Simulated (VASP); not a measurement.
# Cu2As (P4/nmm) in VASP: a series of runs

The runs below take Cu2As through relaxation of shape and atoms at fixed volume, with PBEsol.

Everything below comes from runs of VASP 6.6.1. Logs are shortened: lines on timing, memory, paths and dates and some standing lists are left out, and cuts for length are marked.

## 1. The cell of the first run

The structure is tetragonal, space group P4/nmm (No. 129). Conventional cell: a = 3.663 Å, b = 3.663 Å, c = 5.749 Å, α = 90.00°, β = 90.00°, γ = 90.00°. Cu (site symmetry -4m2) has 4 As at 2.49 Å and 8 Cu at 2.51 to 2.59 Å within 3.3 Å. Cu (site symmetry 4mm) has 5 As at 2.35 to 2.59 Å and 4 Cu at 2.51 Å within 3.1 Å. Within 3.1 Å of As (site symmetry 4mm) lie 9 Cu at 2.35 to 2.59 Å.

## 2. Relaxation of shape and atoms at fixed volume, PBEsol (12.86 Å³/atom)

The input, INCAR:

```
  PREC = Accurate
  ENCUT = 600
  EDIFF = 1E-6
  ISMEAR = 0
  SIGMA = 0.1
  LREAL = F
  LASPH = T
  NELM = 80
  ALGO = Fast
  ISIF = 4
  LWAVE = F
  LCHARG = F
  GGA = PS
  IBRION = 2
  NSW = 50
  EDIFFG = -0.01
```

The input, KPOINTS:

```
regular mesh
0
Gamma
  10 10 6
```

The input, POSCAR:

```
Cu2As
1.0
    3.6629944366      0.0000000000      0.0000000000
    0.0000000000      3.6629944366      0.0000000000
    0.0000000000      0.0000000000      5.7491477496
Cu As
4 2
Direct
    0.0000000000      0.0000000000      0.0000000000
    0.5000000000      0.5000000000      0.0000000000
    0.0000000000      0.5000000000      0.2984688454
    0.5000000000      0.0000000000      0.7015311546
    0.0000000000      0.5000000000      0.7078516865
    0.5000000000      0.0000000000      0.2921483135
```

Potentials or basis: VASP PAW PBE potentials, release 64 (Cu, As).

Command:

```console
$ cat potpaw_PBE.64/Cu/POTCAR potpaw_PBE.64/As/POTCAR > POTCAR
$ mpirun -np 1 vasp_std > vasp.out
```

OUTCAR:

```text
PREC = Accurate
   ENCUT = 600
   EDIFF = 1E-6
   ISMEAR = 0
   LREAL = F
   LASPH = T
   NELM = 80
   ISIF = 4
   GGA = PS
   IBRION = 2
   NSW = 50
   EDIFFG = -0.01

 ion  position               nearest neighbor table
   1  0.000  0.000  0.000-   5 2.49   6 2.49   5 2.49   6 2.49   3 2.51   3 2.51   4 2.51   4 2.51
                             2 2.59   2 2.59   2 2.59   2 2.59
   2  0.500  0.500  0.000-   5 2.49   6 2.49   6 2.49   5 2.49   4 2.51   3 2.51   3 2.51   4 2.51
                             1 2.59   1 2.59   1 2.59   1 2.59
   3  0.000  0.500  0.298-   5 2.35   2 2.51   1 2.51   1 2.51   2 2.51   6 2.59   6 2.59   6 2.59
                             6 2.59
   4  0.500  0.000  0.702-   6 2.35   2 2.51   1 2.51   2 2.51   1 2.51   5 2.59   5 2.59   5 2.59
                             5 2.59
   5  0.000  0.500  0.708-   3 2.35   2 2.49   1 2.49   1 2.49   2 2.49   4 2.59   4 2.59   4 2.59
                             4 2.59
   6  0.500  0.000  0.292-   4 2.35   2 2.49   1 2.49   2 2.49   1 2.49   3 2.59   3 2.59   3 2.59
                             3 2.59

  LATTYP: Found a simple tetragonal cell.
 ALAT       =     3.6629944366
 C/A-ratio  =     1.5695212890

  Lattice vectors:

 A1 = (   3.6629944366,   0.0000000000,   0.0000000000)
 A2 = (   0.0000000000,   3.6629944366,   0.0000000000)
 A3 = (   0.0000000000,   0.0000000000,   5.7491477496)

Analysis of symmetry for initial positions (statically):
=====================================================================
 Subroutine PRICEL returns:
 Original cell was already a primitive cell.

 Routine SETGRP: Setting up the symmetry group for a
 simple tetragonal supercell.

 Subroutine GETGRP returns: Found 16 space group operations
 (whereof  8 operations were pure point group operations)
 out of a pool of 16 trial point group operations.

The static configuration has the point symmetry D_2d.
 The point group associated with its full space group is D_4h.

Analysis of symmetry for dynamics (positions and initial velocities):
=====================================================================
 Subroutine PRICEL returns:
 Original cell was already a primitive cell.

 Routine SETGRP: Setting up the symmetry group for a
 simple tetragonal supercell.

 Subroutine GETGRP returns: Found 16 space group operations
 (whereof  8 operations were pure point group operations)
 out of a pool of 16 trial point group operations.

The dynamic configuration has the point symmetry D_2d.
 The point group associated with its full space group is D_4h.

 Subroutine INISYM returns: Found 16 space group operations
 (whereof  8 operations are pure point group operations),
 and found     1 'primitive' translations

----------------------------------------------------------------------------------------

                                     Primitive cell

  volume of cell :      77.1394

  direct lattice vectors                    reciprocal lattice vectors
     3.662994437  0.000000000  0.000000000     0.273000688  0.000000000  0.000000000
     0.000000000  3.662994437  0.000000000     0.000000000  0.273000688  0.000000000
     0.000000000  0.000000000  5.749147750     0.000000000  0.000000000  0.173938824

  length of vectors
     3.662994437  3.662994437  5.749147750     0.273000688  0.273000688  0.173938824

  position of ions in fractional coordinates (direct lattice)
     0.000000000  0.000000000  0.000000000
     0.500000000  0.500000000  0.000000000
     0.000000000  0.500000000  0.298468845
     0.500000000  0.000000000  0.701531155
     0.000000000  0.500000000  0.707851686
     0.500000000  0.000000000  0.292148314

  ion indices of the primitive-cell ions
   primitive index   ion index
                 1           1
                 2           2
                 3           3
                 4           4
                 5           5
                 6           6

----------------------------------------------------------------------------------------

 KPOINTS: regular mesh

Automatic generation of k-mesh.
 Grid dimensions read from file:
 generate k-points for:   10   10    6

 Generating k-lattice:

  Cartesian coordinates                     Fractional coordinates (reciprocal lattice)
     0.027300069  0.000000000  0.000000000     0.100000000  0.000000000  0.000000000
     0.000000000  0.027300069  0.000000000     0.000000000  0.100000000  0.000000000
     0.000000000  0.000000000  0.028989804     0.000000000  0.000000000  0.166666667

  Length of vectors
     0.027300069  0.027300069  0.028989804

  Shift w.r.t. Gamma in fractional coordinates (k-lattice)
     0.000000000  0.000000000  0.000000000

 Subroutine IBZKPT returns following result:
 ===========================================

 Found     84 irreducible k-points:

 Following reciprocal coordinates:
            Coordinates               Weight
  0.000000  0.000000  0.000000      1.000000
  0.100000  0.000000  0.000000      4.000000
  0.200000  0.000000  0.000000      4.000000
  0.300000  0.000000  0.000000      4.000000
  0.400000  0.000000  0.000000      4.000000
  0.500000  0.000000  0.000000      2.000000
[... 16 lines left out ...]
  0.100000  0.000000  0.166667      8.000000
  0.200000  0.000000  0.166667      8.000000
 [... further k-points ...]
   k-points           NKPTS =     84   k-points in BZ     NKDIM =     84   number of bands    NBANDS=     32
   number of dos      NEDOS =    301   number of ions     NIONS =      6
   total plane-waves  NPLWV =  43200
   dimension x,y,z NGX =    30 NGY =   30 NGZ =   48
   dimension x,y,z NGXF=    60 NGYF=   60 NGZF=   96
   ions per type =               4   2
   NGX,Y,Z   is equivalent  to a cutoff of  13.62, 13.62, 13.88 a.u.
   NGXF,Y,Z  is equivalent  to a cutoff of  27.23, 27.23, 27.76 a.u.
 SYSTEM =  unknown system
   PREC   = accura    normal or accurate (medium, high low for compatibility)
   ISTART =      0    job   : 0-new  1-cont  2-samecut
   ICHARG =      2    charge: 1-file 2-atom 10-const
   ISPIN  =      1    spin polarized calculation?
   LNONCOLLINEAR =      F non collinear calculations
   LSORBIT =      F    spin-orbit coupling
   LASPH  =      T    aspherical Exc in radial PAW
   ENCUT  =  600.0 eV  44.10 Ry    6.64 a.u.   7.32  7.32 11.48*2*pi/ulx,y,z
   NELM   =     80;   NELMIN=  2; NELMDL= -5     # of ELM steps
   EDIFF  = 0.1E-05   stopping-criterion for ELM
   LREAL  =      F    real-space projection
   EDIFFG = -.1E-01   stopping-criterion for IOM
   NSW    =     50    number of steps for IOM
   IBRION =      2    ionic relax: 0-MD 1-quasi-New 2-CG
   NFREE  =      1    steps in history (QN), initial steepest desc. (CG)
   ISIF   =      4    stress and relaxation
   ISYM   =      2    0-nonsym 1-usesym 2-fastsym
   POTIM  = 0.5000    time-step for ionic-motion
   TEBEG  =    0.0;   TEEND  =   0.0 temperature during run
   PSTRESS=    0.0 pullay stress
   NELECT =      54.0000    total number of electrons
   NUPDOWN=      -1.0000    fix difference up-down
   EMIN   =  10.00;   EMAX   =-10.00  energy-range for DOS
   EFERMI =   0.00;   METHOD = LEGACY
   ISMEAR =     0;   SIGMA  =   0.10  broadening in eV -4-tet -1-fermi 0-gaus
   EFERMI_NEDOS =   21; number of points for ismear=-14 and -15
   IALGO  =     68    algorithm
   IMIX   =      4    mixing-type and parameters
     AMIX     =   0.40;   BMIX     =  1.00
     AMIX_MAG =   1.60;   BMIX_MAG =  1.00
  volume/ion in A,a.u.               =      12.86        86.76
  Fermi-wavevector in a.u.,A,eV,Ry     =   1.453608  2.746922 28.748802  2.112977
  Thomas-Fermi vector in A             =   2.570855
   LORBIT       =      0    0 simple, 1 ext, 2 COOP (PROOUT), +10 PAW based schemes
   GGA     = PS    functional components
   LHFCALC =     F    Hartree Fock is set to
   AEXX    =    0.0000 exact exchange contribution
   IVDW    =     0    specifies the selected vdW correction
   LEPSILON=     F    determine dielectric tensor
   LRPA    =     F    only Hartree local field effects (RPA)
 conjugate gradient relaxation of ions
 non-spin polarized calculation
 RMM-DIIS sequential band-by-band and
 Gauss-broadening in eV      SIGMA  =   0.10
  energy-cutoff  :      600.00
  volume of cell :       77.14
 maximum number of plane-waves:      2599
 NGX is ok and might be reduce to    30
   NGX = 15   NGY = 15   NGZ = 23

--------------------------------------- Ionic step        1  -------------------------------------------

 number of electron      54.0000004 magnetization

 Free energy of the ion-electron system (eV)
  ---------------------------------------------------
  ext. energy  EPLUGINS =         0.00000000
  ---------------------------------------------------
  free energy    TOTEN  =       -27.31461154 eV

  energy without entropy =      -27.30754669  energy(sigma->0) =      -27.31107912

------------------------ aborting loop because EDIFF is reached ----------------------------------------

  FORCE on cell =-STRESS in cart. coord.  units (eV):
  Direction    XX          YY          ZZ          XY          YZ          ZX
  --------------------------------------------------------------------------------------
  -------------------------------------------------------------------------------------
  Total        4.7597982      4.7597982      5.1297012      0.0000000      0.0000000      0.0000000
  in kB       98.8605752     98.8605752    106.5434275      0.0000000      0.0000000      0.0000000
  external PRESSURE =     101.4215260 kB  Pullay stress =       0.0000000 kB
[... 145 lines left out ...]
  energy  without entropy=      -27.3097058497  energy(sigma->0) =      -27.31312599

--------------------------------------- Ionic step        5  -------------------------------------------

 number of electron      53.9999989 magnetization

 Free energy of the ion-electron system (eV)
  ---------------------------------------------------
  ext. energy  EPLUGINS =         0.00000000
  ---------------------------------------------------
  free energy    TOTEN  =       -27.31673392 eV

  energy without entropy =      -27.30984082  energy(sigma->0) =      -27.31328737

 E-fermi :   8.4150     XC(G=0): -12.4607

 val. band max:        8.4000159830   @ k =   0.3000   0.0000   0.3333
 cond. band min:       8.4170412466   @ k =   0.2000   0.1000   0.0000
 fundamental gap:      0.0170252636
 Fermi energy:         8.4149886039

 k-point     1 :       0.0000    0.0000    0.0000
  band No.  band energies     occupation
      1      -5.7591      2.00000
      2      -3.5311      2.00000
      3       0.6880      2.00000
      4       2.9631      2.00000
      5       3.2122      2.00000
      6       3.2122      2.00000
[... 829 lines left out ...]
     31      13.2629      0.00000
     32      14.1800      0.00000

 [... further k-points ...]

------------------------ aborting loop because EDIFF is reached ----------------------------------------

  FORCE on cell =-STRESS in cart. coord.  units (eV):
  Direction    XX          YY          ZZ          XY          YZ          ZX
  --------------------------------------------------------------------------------------
  -------------------------------------------------------------------------------------
  Total        4.7025386      4.7025386      4.6681290      0.0000000      0.0000000      0.0000000
  in kB       97.6712995     97.6712995     96.9566142      0.0000000      0.0000000      0.0000000
  external PRESSURE =      97.4330711 kB  Pullay stress =       0.0000000 kB
[... 21 lines left out ...]
  FREE ENERGIE OF THE ION-ELECTRON SYSTEM (eV)
  ---------------------------------------------------
  free  energy   TOTEN  =       -27.3167339201 eV

  energy  without entropy=      -27.3098408227  energy(sigma->0) =      -27.31328737

 reached required accuracy - stopping structural energy minimisation
```

Run time: 23 min. Hardware: 1 thread of Intel Xeon 8259CL, shared host; peak memory 0.36 GiB.

What came out:

| Quantity | Value |
| --- | --- |
| Free energy | -27.3167 eV |
| Energy gained by relaxing | 0.4 meV/atom |
| Ionic steps | 5 |
| Pressure after relaxing | 9.7 GPa |
| Largest force after relaxing | 0.006 eV/Å |
| Band gap on the k mesh | zero (bands 27 and 28 overlap by 3.61 eV) |

Forces in eV/Å, atoms in the order of the input:
```
Cu   0.000  0.000  0.000
Cu   0.000  0.000  0.000
Cu   0.000  0.000  0.006
Cu   0.000  0.000 -0.006
As   0.000  0.000 -0.001
As   0.000  0.000  0.001
```

The path:
```csv
step,energy change (eV),largest force (eV/Å),pressure (GPa),volume (Å³)
1,0.0000,0.1084,10.14,77.14
2,-0.0016,0.0335,9.83,77.14
3,-0.0019,0.0126,9.81,77.14
4,-0.0019,0.0267,9.76,77.14
5,-0.0021,0.0062,9.74,77.14
```

Final structure:
```
Cu As
1.0
     3.65338    0.00000    0.00000
     0.00000    3.65338    0.00000
     0.00000    0.00000    5.77945
Cu As
4 2
Direct
  0.00000 0.00000 0.00000
  0.50000 0.50000 0.00000
  0.00000 0.50000 0.29915
  0.50000 0.00000 0.70085
  0.00000 0.50000 0.70630
  0.50000 0.00000 0.29370
```

Levels at points of the mesh, in eV from the Fermi level:
```csv
k point,band 25,band 26,band 27,band 28,band 29,band 30
"(0.00, 0.00, 0.00)",-2.38,-0.72,0.99,0.99,1.25,2.89
"(0.50, 0.00, 0.00)",-1.78,-1.78,1.16,1.16,3.54,3.54
"(0.50, 0.50, 0.00)",-2.30,-2.30,-2.12,-2.12,0.12,0.12
"(0.00, 0.00, 0.50)",-0.99,-0.99,-0.31,-0.31,2.42,2.49
"(0.50, 0.00, 0.50)",0.49,0.49,1.46,1.46,1.62,1.62
"(0.50, 0.50, 0.50)",-2.54,-2.54,-1.76,-1.76,3.26,3.26
```

Caveat: the PAW data sets were made with another functional, which shifts forces and pressure a little.

## 3. Relaxation of shape and atoms at fixed volume, PBEsol (13.27 Å³/atom)

This run uses another cell than the first one, of 13.27 Å³/atom.

Changes to INCAR since step 2:

```diff
@@ -7,3 +7,3 @@
   LASPH = T
-  NELM = 80
+  NELM = 60
   ALGO = Fast
```

KPOINTS is that of step 2.

The input, POSCAR:

```
Cu2As
1.0
    3.7079174310      0.0000000000      0.0000000000
    0.0000000000      3.7079174310      0.0000000000
    0.0000000000      0.0000000000      5.7897493079
Cu As
4 2
Direct
    0.0000000000      0.0000000000      0.0000000000
    0.5000000000      0.5000000000      0.0000000000
    0.0000000000      0.5000000000      0.2979827099
    0.5000000000      0.0000000000      0.7020172901
    0.0000000000      0.5000000000      0.7093186455
    0.5000000000      0.0000000000      0.2906813545
```

Potentials or basis: VASP PAW PBE potentials, release 64 (Cu, As).

Command:

```console
$ cat potpaw_PBE.64/Cu/POTCAR potpaw_PBE.64/As/POTCAR > POTCAR
$ mpirun -np 1 vasp_std > vasp.out
```

Wall time 18 min (1 thread of Intel Xeon 8259CL, shared host); peak memory 0.37 GiB.

Results (log left out):

```
Free energy                  : -27.4277 eV
Energy gained by relaxing    : 0.3 meV/atom
Ionic steps                  : 6
Pressure after relaxing      : 4.7 GPa
Largest force after relaxing : 0.004 eV/Å
Band gap on the k mesh       : zero (bands 27 and 28 overlap by 3.52 eV)
```

Forces on the atoms (eV/Å):
```
Cu   0.000  0.000  0.000
Cu   0.000  0.000  0.000
Cu   0.000  0.000  0.004
Cu   0.000  0.000 -0.004
As   0.000  0.000  0.003
As   0.000  0.000 -0.003
```

Stress tensor (GPa, compression positive):
```
4.76 0.00 0.00
0.00 4.76 0.00
0.00 0.00 4.67
```

Step by step:
```
step  energy change (eV)  largest force (eV/Å)  pressure (GPa)  volume (Å³)
   1              0.0000                0.1046            4.98        79.60
   2             -0.0014                0.0377            4.83        79.60
   3             -0.0018                0.0271            4.74        79.60
   4             -0.0018                0.0212            4.81        79.60
   5             -0.0018                0.0255            4.81        79.60
   6             -0.0020                0.0042            4.73        79.60
```

Final structure:
```
Cu As
1.0
     3.69844    0.00000    0.00000
     0.00000    3.69844    0.00000
     0.00000    0.00000    5.81945
Cu As
4 2
Direct
  0.00000 0.00000 0.00000
  0.50000 0.50000 0.00000
  0.00000 0.50000 0.29874
  0.50000 0.00000 0.70126
  0.00000 0.50000 0.70770
  0.50000 0.00000 0.29230
```

Levels at points of the mesh, in eV from the Fermi level:
```
           k point  band 24  band 25  band 26  band 27  band 28  band 29  band 30  band 31
(0.00, 0.00, 0.00)    -2.50    -2.32    -0.76     0.97     0.97     1.08     2.78     4.25
(0.50, 0.00, 0.00)    -2.11    -1.70    -1.70     1.11     1.11     3.48     3.48     5.37
(0.50, 0.50, 0.00)    -2.39    -2.19    -2.19    -2.06    -2.06     0.12     0.12     2.96
(0.00, 0.00, 0.50)    -1.44    -0.95    -0.95    -0.26    -0.26     2.26     2.51     4.28
(0.50, 0.00, 0.50)    -2.47     0.51     0.51     1.46     1.46     1.55     1.55     4.21
(0.50, 0.50, 0.50)    -2.59    -2.45    -2.45    -1.72    -1.72     3.24     3.24     4.50
```

Caveat: the PAW data sets were made with another functional, which shifts forces and pressure a little.

The gap in the log of VASP goes by the Fermi energy; the results here count the filled bands.